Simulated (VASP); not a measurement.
# Ga15CoN16 (a cell with a defect) in VASP: single point with PBEsol+U

Aim: the single point of Ga15CoN16 (a cell with a defect) with PBEsol+U.

All numbers are computed with VASP 6.6.1; they aren't measurements. Logs are shortened: lines on timing, memory, paths and dates and some standing lists are left out, and cuts for length are marked.

### Step 1. The crystal as given

The cell holds a defect, 32 atoms: a = 6.380 Å, b = 6.380 Å, c = 10.378 Å, α = 90.00°, β = 90.00°, γ = 120.00°.

### Step 2. Single point, PBEsol+U

The input, INCAR:

```
SYSTEM = Ga15CoN16
PREC     = Accurate       ! precision mode
ENCUT    = 450            ! plane-wave cutoff, eV
EDIFF    = 1E-5           ! SCF threshold, eV
ISMEAR   = 0              ! smearing method
SIGMA    = 0.03           ! smearing width, eV
LREAL    = Auto         
LASPH    = .TRUE.         ! aspherical terms in the spheres
NELM     = 120            ! most SCF steps
ALGO     = Normal         ! electronic algorithm
ISIF     = 2              ! what is computed and relaxed
LWAVE    = .FALSE.        ! write WAVECAR
LCHARG   = .FALSE.        ! write CHGCAR
LMAXMIX  = 4              ! l up to which the mixer works
LDAU     = .TRUE.         ! DFT+U
LDAUTYPE = 2            
LDAUL    = 2 -1 -1        ! shell
LDAUU    = 4 0 0          ! U, eV
LDAUJ    = 0 0 0        
LDAUPRINT= 1            
GGA      = PS             ! functional
LORBIT   = 11             ! projections on sites
KPAR     = 4
```

The input, KPOINTS:

```
regular mesh
0
G
  3 3 2
  0 0 0
```

The input, POSCAR:

```
Ga15CoN16
1.0
    6.3800000000      0.0000000000      0.0000000000
   -3.1900000000      5.5252420762      0.0000000000
    0.0000000000      0.0000000000     10.3780000000
Co Ga N
1 15 16
Direct
    0.3333333333      0.1666666667      0.0000000000
    0.3333333333      0.1666666667      0.5000000000
    0.3333333333      0.6666666667      0.0000000000
    0.3333333333      0.6666666667      0.5000000000
    0.8333333333      0.1666666667      0.0000000000
    0.8333333333      0.1666666667      0.5000000000
    0.8333333333      0.6666666667      0.0000000000
    0.8333333333      0.6666666667      0.5000000000
    0.1666666667      0.3333333333      0.2500000000
    0.1666666667      0.3333333333      0.7500000000
    0.1666666667      0.8333333333      0.2500000000
    0.1666666667      0.8333333333      0.7500000000
    0.6666666667      0.3333333333      0.2500000000
    0.6666666667      0.3333333333      0.7500000000
    0.6666666667      0.8333333333      0.2500000000
    0.6666666667      0.8333333333      0.7500000000
    0.3333333333      0.1666666667      0.1875000000
    0.3333333333      0.1666666667      0.6875000000
    0.3333333333      0.6666666667      0.1875000000
    0.3333333333      0.6666666667      0.6875000000
    0.8333333333      0.1666666667      0.1875000000
    0.8333333333      0.1666666667      0.6875000000
    0.8333333333      0.6666666667      0.1875000000
    0.8333333333      0.6666666667      0.6875000000
    0.1666666667      0.3333333333      0.4375000000
    0.1666666667      0.3333333333      0.9375000000
    0.1666666667      0.8333333333      0.4375000000
    0.1666666667      0.8333333333      0.9375000000
    0.6666666667      0.3333333333      0.4375000000
    0.6666666667      0.3333333333      0.9375000000
    0.6666666667      0.8333333333      0.4375000000
    0.6666666667      0.8333333333      0.9375000000
```

Potentials or basis: VASP PAW PBE potentials, release 64 (Co, Ga_d, N).

Command:

```bash
$ cat potpaw_PBE.64/Co/POTCAR potpaw_PBE.64/Ga_d/POTCAR potpaw_PBE.64/N/POTCAR > POTCAR
$ mpirun -np 4 vasp_std > vasp.out
```

OUTCAR:

```text
SYSTEM = Ga15CoN16
   PREC = Accurate
   ENCUT = 450
   EDIFF = 1E-5
   ISMEAR = 0
   LREAL = Auto
   LASPH = .TRUE.
   NELM = 120
   ISIF = 2
   GGA = PS
   LORBIT = 11

 ion  position               nearest neighbor table
   1  0.333  0.167  0.000-  17 1.95  26 1.95  30 1.95  28 1.95
   2  0.333  0.167  0.500-  18 1.95  25 1.95  29 1.95  27 1.95
   3  0.333  0.667  0.000-  19 1.95  28 1.95  32 1.95  26 1.95
   4  0.333  0.667  0.500-  20 1.95  27 1.95  31 1.95  25 1.95
   5  0.833  0.167  0.000-  21 1.95  30 1.95  26 1.95  32 1.95
   6  0.833  0.167  0.500-  22 1.95  29 1.95  25 1.95  31 1.95
[... 24 lines left out ...]
  31  0.667  0.833  0.438-  15 1.95   8 1.95   4 1.95   6 1.95
  32  0.667  0.833  0.938-  16 1.95   7 1.95   3 1.95   5 1.95

  LATTYP: Found a hexagonal cell.
 ALAT       =     6.3800000000
 C/A-ratio  =     1.6266457680

  Lattice vectors:

 A1 = (   6.3800000000,   0.0000000000,   0.0000000000)
 A2 = (  -3.1900000000,   5.5252420762,   0.0000000000)
 A3 = (   0.0000000000,   0.0000000000,  10.3780000000)

Analysis of symmetry for initial positions (statically):
=====================================================================
 Subroutine PRICEL returns:
 Original cell was already a primitive cell.

 Routine SETGRP: Setting up the symmetry group for a
 hexagonal supercell.

 Subroutine GETGRP returns: Found  6 space group operations
 (whereof  2 operations were pure point group operations)
 out of a pool of 24 trial point group operations.

The static configuration has the point symmetry C_1h.
 The point group associated with its full space group is C_3v.

Analysis of symmetry for dynamics (positions and initial velocities):
=====================================================================
 Subroutine PRICEL returns:
 Original cell was already a primitive cell.

 Routine SETGRP: Setting up the symmetry group for a
 hexagonal supercell.

 Subroutine GETGRP returns: Found  6 space group operations
 (whereof  2 operations were pure point group operations)
 out of a pool of 24 trial point group operations.

The dynamic configuration has the point symmetry C_1h.
 The point group associated with its full space group is C_3v.

 Subroutine INISYM returns: Found  6 space group operations
 (whereof  2 operations are pure point group operations),
 and found     1 'primitive' translations

----------------------------------------------------------------------------------------

                                     Primitive cell

  volume of cell :     365.8353

  direct lattice vectors                    reciprocal lattice vectors
     6.380000000  0.000000000  0.000000000     0.156739812  0.090493773  0.000000000
    -3.190000000  5.525242076  0.000000000     0.000000000  0.180987545  0.000000000
     0.000000000  0.000000000 10.378000000     0.000000000  0.000000000  0.096357680

  length of vectors
     6.380000000  6.380000000 10.378000000     0.180987545  0.180987545  0.096357680

  position of ions in fractional coordinates (direct lattice)
     0.333333333  0.166666667  0.000000000
     0.333333333  0.166666667  0.500000000
     0.333333333  0.666666667  0.000000000
     0.333333333  0.666666667  0.500000000
     0.833333333  0.166666667  0.000000000
     0.833333333  0.166666667  0.500000000
[... 24 lines left out ...]
     0.666666667  0.833333333  0.437500000
     0.666666667  0.833333333  0.937500000

  ion indices of the primitive-cell ions
   primitive index   ion index
                 1           1
                 2           2
                 3           3
                 4           4
                 5           5
                 6           6
[... 24 lines left out ...]
                31          31
[... 60 lines left out ...]
   ISIF   =      2    stress and relaxation
   ISYM   =      2    0-nonsym 1-usesym 2-fastsym
   POTIM  = 0.5000    time-step for ionic-motion
   TEBEG  =    0.0;   TEEND  =   0.0 temperature during run
   PSTRESS=    0.0 pullay stress
   NELECT =     284.0000    total number of electrons
   NUPDOWN=      -1.0000    fix difference up-down
   EMIN   =  10.00;   EMAX   =-10.00  energy-range for DOS
   EFERMI =   0.00;   METHOD = LEGACY
   ISMEAR =     0;   SIGMA  =   0.03  broadening in eV -4-tet -1-fermi 0-gaus
   EFERMI_NEDOS =   21; number of points for ismear=-14 and -15
   IALGO  =     38    algorithm
   IMIX   =      4    mixing-type and parameters
     AMIX     =   0.40;   BMIX     =  1.00
     AMIX_MAG =   1.60;   BMIX_MAG =  1.00
  volume/ion in A,a.u.               =      11.43        77.15
  Fermi-wavevector in a.u.,A,eV,Ry     =   1.504593  2.843269 30.800873  2.263800
  Thomas-Fermi vector in A             =   2.615552
   LORBIT       =     11    0 simple, 1 ext, 2 COOP (PROOUT), +10 PAW based schemes
 LDA+U is selected, type is set to LDAUTYPE =  2
   angular momentum for each species LDAUL =     2   -1   -1
   U (eV)           for each species LDAUU =   4.0  0.0  0.0
   J (eV)           for each species LDAUJ =   0.0  0.0  0.0
   GGA     = PS    functional components
   LHFCALC =     F    Hartree Fock is set to
   AEXX    =    0.0000 exact exchange contribution
   IVDW    =     0    specifies the selected vdW correction
   LEPSILON=     F    determine dielectric tensor
   LRPA    =     F    only Hartree local field effects (RPA)
 non-spin polarized calculation
 Gauss-broadening in eV      SIGMA  =   0.03
  energy-cutoff  :      450.00
  volume of cell :      365.84
 maximum number of plane-waves:      7950
 NGX is ok and might be reduce to    48
   NGX = 23   NGY = 23   NGZ = 35

atom =   1  type =  1  l = 2

 onsite density matrix

spin component  1

  0.7685  0.0000 -0.0000  0.1021  0.0000
  0.0000  0.9060  0.0000  0.0000  0.1021
 -0.0000  0.0000  0.3459 -0.0000  0.0000
  0.1021  0.0000 -0.0000  0.9060 -0.0000
  0.0000  0.1021  0.0000 -0.0000  0.7685

spin component  2

  0.7685  0.0000 -0.0000  0.1021  0.0000
  0.0000  0.9060  0.0000  0.0000  0.1021
 -0.0000  0.0000  0.3459 -0.0000  0.0000
  0.1021  0.0000 -0.0000  0.9060 -0.0000
  0.0000  0.1021  0.0000 -0.0000  0.7685

 occupancies and eigenvectors

  o =  0.3459  v =  0.0000  0.0000  1.0000  0.0000 -0.0000  0.0000  0.0000  0.0000  0.0000  0.0000      0.0000  0.0000  0.0000  0.0000  0.0000  0.0000  0.0000  0.0000  0.0000  0.0000
  o =  0.3459  v =  0.0000  0.0000  0.0000  0.0000  0.0000  0.0000  0.0000  1.0000  0.0000 -0.0000      0.0000  0.0000  0.0000  0.0000  0.0000  0.0000  0.0000  0.0000  0.0000  0.0000
  o =  0.7142  v =  0.0000  0.0000  0.0000  0.0000  0.0000 -0.8828 -0.0000  0.0000  0.4697  0.0000      0.0000  0.0000  0.0000  0.0000  0.0000  0.0000  0.0000  0.0000  0.0000  0.0000
  o =  0.7142  v = -0.8828 -0.0000  0.0000  0.4697  0.0000  0.0000  0.0000  0.0000  0.0000  0.0000      0.0000  0.0000  0.0000  0.0000  0.0000  0.0000  0.0000  0.0000  0.0000  0.0000
  o =  0.7142  v =  0.0000  0.0000  0.0000  0.0000  0.0000  0.0000 -0.4697  0.0000 -0.0000  0.8828      0.0000  0.0000  0.0000  0.0000  0.0000  0.0000  0.0000  0.0000  0.0000  0.0000
  o =  0.7142  v =  0.0000 -0.4697  0.0000 -0.0000  0.8828  0.0000  0.0000  0.0000  0.0000  0.0000      0.0000  0.0000  0.0000  0.0000  0.0000  0.0000  0.0000  0.0000  0.0000  0.0000
  o =  0.9604  v = -0.4697  0.0000  0.0000 -0.8828  0.0000  0.0000  0.0000  0.0000  0.0000  0.0000      0.0000  0.0000  0.0000  0.0000  0.0000  0.0000  0.0000  0.0000  0.0000  0.0000
  o =  0.9604  v =  0.0000  0.0000  0.0000  0.0000  0.0000 -0.4697  0.0000  0.0000 -0.8828  0.0000      0.0000  0.0000  0.0000  0.0000  0.0000  0.0000  0.0000  0.0000  0.0000  0.0000
  o =  0.9604  v = -0.0000 -0.8828 -0.0000 -0.0000 -0.4697  0.0000  0.0000  0.0000  0.0000  0.0000      0.0000  0.0000  0.0000  0.0000  0.0000  0.0000  0.0000  0.0000  0.0000  0.0000
  o =  0.9604  v =  0.0000  0.0000  0.0000  0.0000  0.0000 -0.0000 -0.8828 -0.0000 -0.0000 -0.4697      0.0000  0.0000  0.0000  0.0000  0.0000  0.0000  0.0000  0.0000  0.0000  0.0000

 number of electron     284.0000033 magnetization

 Free energy of the ion-electron system (eV)
  ---------------------------------------------------
  ext. energy  EPLUGINS =         0.00000000
  ---------------------------------------------------
  free energy    TOTEN  =      -207.66303217 eV

  energy without entropy =     -207.65895971  energy(sigma->0) =     -207.66099594

 E-fermi :   6.1852     XC(G=0): -11.8812

 val. band max:        6.1799710756   @ k =   0.3333   0.3333   0.0000
 cond. band min:       6.1885072317   @ k =   0.3333   0.3333   0.5000
 fundamental gap:      0.0085361561
 Fermi energy:         6.1852065168

 k-point     1 :       0.0000    0.0000    0.0000
  band No.  band energies     occupation
      1     -10.7863      2.00000
      2     -10.2309      2.00000
      3     -10.1572      2.00000
      4      -9.8948      2.00000
      5      -9.8948      2.00000
      6      -9.8833      2.00000
[... 931 lines left out ...]
    153      11.6830      0.00000
    154      11.6830      0.00000
 [bands above 154 left out]

------------------------ aborting loop because EDIFF is reached ----------------------------------------

  FORCE on cell =-STRESS in cart. coord.  units (eV):
  Direction    XX          YY          ZZ          XY          YZ          ZX
  --------------------------------------------------------------------------------------
  -------------------------------------------------------------------------------------
  Total       -7.6656455     -7.6656455     -6.4675849      0.0000000      0.0000000     -0.0000000
  in kB      -33.5717250    -33.5717250    -28.3248137      0.0000000      0.0000000     -0.0000000
  external PRESSURE =     -31.8227546 kB  Pullay stress =       0.0000000 kB

 VOLUME and BASIS-vectors are now :
 -----------------------------------------------------------------------------
  energy-cutoff  :      450.00
  volume of cell :      365.84
      direct lattice vectors                 reciprocal lattice vectors
     6.380000000  0.000000000  0.000000000     0.156739812  0.090493773  0.000000000
    -3.190000000  5.525242076  0.000000000     0.000000000  0.180987545  0.000000000
     0.000000000  0.000000000 10.378000000     0.000000000  0.000000000  0.096357680

 POSITION                                       TOTAL-FORCE (eV/Angst)
 -----------------------------------------------------------------------------------
      1.59500      0.92087      0.00000        -0.000000     -0.000000     -0.378471
      1.59500      0.92087      5.18900        -0.000000     -0.000000     -0.091341
     -0.00000      3.68349      0.00000         0.107411      0.062014      0.003052
     -0.00000      3.68349      5.18900         0.027183      0.015694     -0.152515
      4.78500      0.92087      0.00000        -0.000000     -0.124028      0.003052
      4.78500      0.92087      5.18900        -0.000000     -0.031389     -0.152515
[... 24 lines left out ...]
      1.59500      4.60437      4.54038        -0.000000     -0.000000      0.166249
      1.59500      4.60437      9.72938        -0.000000     -0.000000      0.030764
 -----------------------------------------------------------------------------------
    total drift:                               -0.000011     -0.000008      0.006381

  FREE ENERGIE OF THE ION-ELECTRON SYSTEM (eV)
  ---------------------------------------------------
  free  energy   TOTEN  =      -207.6630321733 eV

  energy  without entropy=     -207.6589597124  energy(sigma->0) =     -207.66099594

 total charge

# of ion       s       p       d       tot
------------------------------------------
    1        0.438   0.501   7.358   8.297
    2        0.789   0.903  10.181  11.873
    3        0.792   0.898  10.177  11.866
    4        0.789   0.902  10.180  11.871
    5        0.792   0.898  10.177  11.866
    6        0.789   0.902  10.180  11.871
[... 24 lines left out ...]
   31        1.223   2.493   0.000   3.716
   32        1.223   2.491   0.000   3.714
--------------------------------------------------
tot         31.917  53.658 160.040 245.615
```

Run time: 3.5 min. Hardware: 4 MPI ranks of AMD EPYC 9R45 (Zen 5), shared host; peak memory 0.5 GiB.

What came out:

```yaml
Free_energy: -207.6630 eV
Largest_force: 0.882 eV/Å
Band_gap_on_the_k_mesh: none (metal or under the smearing width)
Valence_electrons_inside_the_program's_atomic_spheres: Co 8.30; Ga 11.87; N 3.68, 3.71, 3.67, 3.72
```

Forces on the atoms (eV/Å):
```
Co   0.000  0.000 -0.378
Ga   0.000  0.000 -0.091
Ga   0.107  0.062  0.003
Ga   0.027  0.016 -0.153
Ga   0.000 -0.124  0.003
Ga   0.000 -0.031 -0.153
Ga  -0.107  0.062  0.003
Ga  -0.027  0.016 -0.153
Ga  -0.064  0.037 -0.341
Ga   0.042 -0.024 -0.108
Ga   0.000 -0.074 -0.341
Ga   0.000  0.048 -0.108
Ga   0.064  0.037 -0.341
Ga  -0.042 -0.024 -0.108
Ga   0.000  0.000 -0.219
Ga   0.000  0.000  0.000
N    0.000  0.000 -0.882
N    0.000  0.000  0.052
N   -0.024 -0.014  0.153
N    0.002  0.001  0.100
N    0.000  0.028  0.153
N    0.000 -0.002  0.100
N    0.024 -0.014  0.153
N   -0.002  0.001  0.100
N    0.021 -0.012  0.147
N    0.373 -0.216  0.638
N    0.000  0.024  0.147
N    0.000  0.431  0.638
N   -0.021 -0.012  0.147
N   -0.373 -0.216  0.638
N    0.000  0.000  0.166
N    0.000  0.000  0.031
```

Eigenvalues of the final occupation matrices:
| site | spin | trace | eigenvalues |
| --- | --- | --- | --- |
| site 1 d | 1 | 3.69 | 0.35 0.71 0.71 0.96 0.96 |
| site 1 d | 2 | 3.69 | 0.35 0.71 0.71 0.96 0.96 |

Caveat: the k mesh is coarse (spacing up to 0.38 Å⁻¹), so the values aren't converged; the cutoff is under 1.25 times the usual one of these potentials, so pressure, stress and relaxed cells hold a basis-set (Pulay) error; the PAW data sets were made with another functional, which shifts forces and pressure a little; the cell's inner coordinates are idealised or old, which leaves forces on the atoms; the run has no spin polarisation; U without spin polarisation on a metal has little footing.
